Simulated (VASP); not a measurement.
# NaAlO3 (Pm-3m) in VASP: single point with PBEsol

Aim: the single point of NaAlO3 with PBEsol.

All numbers are computed with VASP 6.6.1; they aren't measurements. Logs are shortened: lines on timing, memory, paths and dates and some standing lists are left out, and cuts for length are marked.

### 1 The cell of the first run

Symmetry: Pm-3m, No. 221, cubic system. Conventional cell: a = 3.754 Å, b = 3.754 Å, c = 3.754 Å, α = 90.00°, β = 90.00°, γ = 90.00°. Na (site symmetry m-3m) has 12 O at 2.65 Å and 8 Al at 3.25 Å within 3.5 Å. Within 2.5 Å of Al (site symmetry m-3m) lie 6 O at 1.88 Å. Within 2.5 Å of O (site symmetry 4/mmm) lie 2 Al at 1.88 Å.

### 2 Single point, PBEsol

INCAR reads:

```
ALGO     = Normal         # electronic algorithm
EDIFF    = 1E-6           # SCF threshold, eV
ENCUT    = 520            # plane-wave cutoff, eV
GGA      = PS             # functional
ISIF     = 2              # what is computed and relaxed
ISMEAR   = -1             # smearing method
LASPH    = T              # aspherical terms in the spheres
LCHARG   = F              # write CHGCAR
LREAL    = F              # projectors in reciprocal space
LWAVE    = F              # write WAVECAR
NBANDS   = 22             # bands
NELM     = 60             # most SCF steps
PREC     = Accurate       # precision mode
SIGMA    = 0.15           # smearing width, eV
```

KPOINTS reads:

```
k-points
0
Gamma
  7 7 7
```

POSCAR reads:

```
NaAlO3
1.0
    3.7543800000      0.0000000000      0.0000000000
    0.0000000000      3.7543800000      0.0000000000
    0.0000000000      0.0000000000      3.7543800000
Na Al O
1 1 3
Direct
    0.0000000000      0.0000000000      0.0000000000
    0.5000000000      0.5000000000      0.5000000000
    0.5000000000      0.5000000000      0.0000000000
    0.5000000000      0.0000000000      0.5000000000
    0.0000000000      0.5000000000      0.5000000000
```

Potentials or basis: VASP PAW PBE potentials, release 64 (Na_pv, Al, O).

Command:

```bash
cat potpaw_PBE.64/Na_pv/POTCAR potpaw_PBE.64/Al/POTCAR potpaw_PBE.64/O/POTCAR > POTCAR
mpirun -np 1 vasp_std > vasp.out
```

OUTCAR:

```text
EDIFF = 1E-6
   ENCUT = 520
   GGA = PS
   ISIF = 2
   ISMEAR = -1
   LASPH = T
   LREAL = F
   NELM = 60
   PREC = Accurate

 ion  position               nearest neighbor table
   1  0.000  0.000  0.000-
   2  0.500  0.500  0.500-   3 1.88   4 1.88   5 1.88   3 1.88   4 1.88   5 1.88
   3  0.500  0.500  0.000-   2 1.88   2 1.88
   4  0.500  0.000  0.500-   2 1.88   2 1.88
   5  0.000  0.500  0.500-   2 1.88   2 1.88

  LATTYP: Found a simple cubic cell.
 ALAT       =     3.7543800000

  Lattice vectors:

 A1 = (   3.7543800000,   0.0000000000,   0.0000000000)
 A2 = (   0.0000000000,   3.7543800000,   0.0000000000)
 A3 = (   0.0000000000,   0.0000000000,   3.7543800000)

Analysis of symmetry for initial positions (statically):
=====================================================================
 Subroutine PRICEL returns:
 Original cell was already a primitive cell.

 Routine SETGRP: Setting up the symmetry group for a
 simple cubic supercell.

 Subroutine GETGRP returns: Found 48 space group operations
 (whereof 48 operations were pure point group operations)
 out of a pool of 48 trial point group operations.

The static configuration has the point symmetry O_h .

Analysis of symmetry for dynamics (positions and initial velocities):
=====================================================================
 Subroutine PRICEL returns:
 Original cell was already a primitive cell.

 Routine SETGRP: Setting up the symmetry group for a
 simple cubic supercell.

 Subroutine GETGRP returns: Found 48 space group operations
 (whereof 48 operations were pure point group operations)
 out of a pool of 48 trial point group operations.

The dynamic configuration has the point symmetry O_h .

 Subroutine INISYM returns: Found 48 space group operations
 (whereof 48 operations are pure point group operations),
 and found     1 'primitive' translations

----------------------------------------------------------------------------------------

                                     Primitive cell

  volume of cell :      52.9194

  direct lattice vectors                    reciprocal lattice vectors
[... 84 lines left out ...]
   LSORBIT =      F    spin-orbit coupling
   LASPH  =      T    aspherical Exc in radial PAW
   ENCUT  =  520.0 eV  38.22 Ry    6.18 a.u.   6.98  6.98  6.98*2*pi/ulx,y,z
   NELM   =     60;   NELMIN=  2; NELMDL= -5     # of ELM steps
   EDIFF  = 0.1E-05   stopping-criterion for ELM
   LREAL  =      F    real-space projection
   EDIFFG = 0.1E-04   stopping-criterion for IOM
   NSW    =      0    number of steps for IOM
   IBRION =     -1    ionic relax: 0-MD 1-quasi-New 2-CG
   NFREE  =      0    steps in history (QN), initial steepest desc. (CG)
   ISIF   =      2    stress and relaxation
   ISYM   =      2    0-nonsym 1-usesym 2-fastsym
   POTIM  = 0.5000    time-step for ionic-motion
   TEBEG  =    0.0;   TEEND  =   0.0 temperature during run
   PSTRESS=    0.0 pullay stress
   NELECT =      28.0000    total number of electrons
   NUPDOWN=      -1.0000    fix difference up-down
   EMIN   =  10.00;   EMAX   =-10.00  energy-range for DOS
   EFERMI =   0.00;   METHOD = LEGACY
   ISMEAR =    -1;   SIGMA  =   0.15  broadening in eV -4-tet -1-fermi 0-gaus
   EFERMI_NEDOS =   21; number of points for ismear=-14 and -15
   IALGO  =     38    algorithm
   IMIX   =      4    mixing-type and parameters
     AMIX     =   0.40;   BMIX     =  1.00
     AMIX_MAG =   1.60;   BMIX_MAG =  1.00
  volume/ion in A,a.u.               =      10.58        71.42
  Fermi-wavevector in a.u.,A,eV,Ry     =   1.324106  2.502197 23.854490  1.753256
  Thomas-Fermi vector in A             =   2.453665
   LORBIT       =      0    0 simple, 1 ext, 2 COOP (PROOUT), +10 PAW based schemes
   GGA     = PS    functional components
   LHFCALC =     F    Hartree Fock is set to
   AEXX    =    0.0000 exact exchange contribution
   IVDW    =     0    specifies the selected vdW correction
   LEPSILON=     F    determine dielectric tensor
   LRPA    =     F    only Hartree local field effects (RPA)
 non-spin polarized calculation
  energy-cutoff  :      520.00
  volume of cell :       52.92
 maximum number of plane-waves:      1439
 NGX is ok and might be reduce to    28
   NGX = 13   NGY = 13   NGZ = 13

 number of electron      27.9999956 magnetization

 Free energy of the ion-electron system (eV)
  ---------------------------------------------------
  ext. energy  EPLUGINS =         0.00000000
  ---------------------------------------------------
  free energy    TOTEN  =       -29.83349359 eV

  energy without entropy =      -29.52714359  energy(sigma->0) =      -29.68031859

 E-fermi :   2.0025     XC(G=0): -10.5794

 val. band max:        1.8607287994   @ k =   0.0000   0.0000   0.0000
 cond. band min:       2.0704121845   @ k =   0.4286   0.2857   0.2857
 fundamental gap:      0.2096833851
 Fermi energy:         2.0025059186

 k-point     1 :       0.0000    0.0000    0.0000
  band No.  band energies     occupation
      1     -18.6427      2.00000
      2     -18.6427      2.00000
      3     -18.6427      2.00000
      4     -15.9945      2.00000
      5     -13.6486      2.00000
      6     -13.6486      2.00000
[... 489 lines left out ...]
     21      16.0529      0.00000
     22      16.0529      0.00000

------------------------ aborting loop because EDIFF is reached ----------------------------------------

  FORCE on cell =-STRESS in cart. coord.  units (eV):
  Direction    XX          YY          ZZ          XY          YZ          ZX
  --------------------------------------------------------------------------------------
  -------------------------------------------------------------------------------------
  Total       -1.5622732     -1.5622732     -1.5622732     -0.0000000      0.0000000      0.0000000
  in kB      -47.2991000    -47.2991000    -47.2991000     -0.0000000      0.0000000      0.0000000
  external PRESSURE =     -47.2991000 kB  Pullay stress =       0.0000000 kB

 VOLUME and BASIS-vectors are now :
 -----------------------------------------------------------------------------
  energy-cutoff  :      520.00
  volume of cell :       52.92
      direct lattice vectors                 reciprocal lattice vectors
     3.754380000  0.000000000  0.000000000     0.266355563  0.000000000  0.000000000
     0.000000000  3.754380000  0.000000000     0.000000000  0.266355563  0.000000000
     0.000000000  0.000000000  3.754380000     0.000000000  0.000000000  0.266355563

 POSITION                                       TOTAL-FORCE (eV/Angst)
 -----------------------------------------------------------------------------------
      0.00000      0.00000      0.00000         0.000000      0.000000      0.000000
      1.87719      1.87719      1.87719         0.000000      0.000000      0.000000
      1.87719      1.87719      0.00000         0.000000      0.000000      0.000000
      1.87719      0.00000      1.87719         0.000000      0.000000      0.000000
      0.00000      1.87719      1.87719         0.000000      0.000000      0.000000
 -----------------------------------------------------------------------------------
    total drift:                                0.000000      0.000000      0.000000

  FREE ENERGIE OF THE ION-ELECTRON SYSTEM (eV)
  ---------------------------------------------------
  free  energy   TOTEN  =       -29.8334935874 eV

  energy  without entropy=      -29.5271435927  energy(sigma->0) =      -29.68031859
```

Run time: 35 s. Hardware: 1 thread of AMD EPYC 7R13, shared host; peak memory 0.13 GiB.

Results:

| Property | Result |
| --- | --- |
| Free energy | -29.8335 eV |
| Pressure | -4.7 GPa |
| Band gap on the k mesh | zero (band 14 reaches 2.54 eV, above the bottom of band 15 at 1.65 eV) |

Caveat: the PAW data sets were made with another functional, which shifts forces and pressure a little.
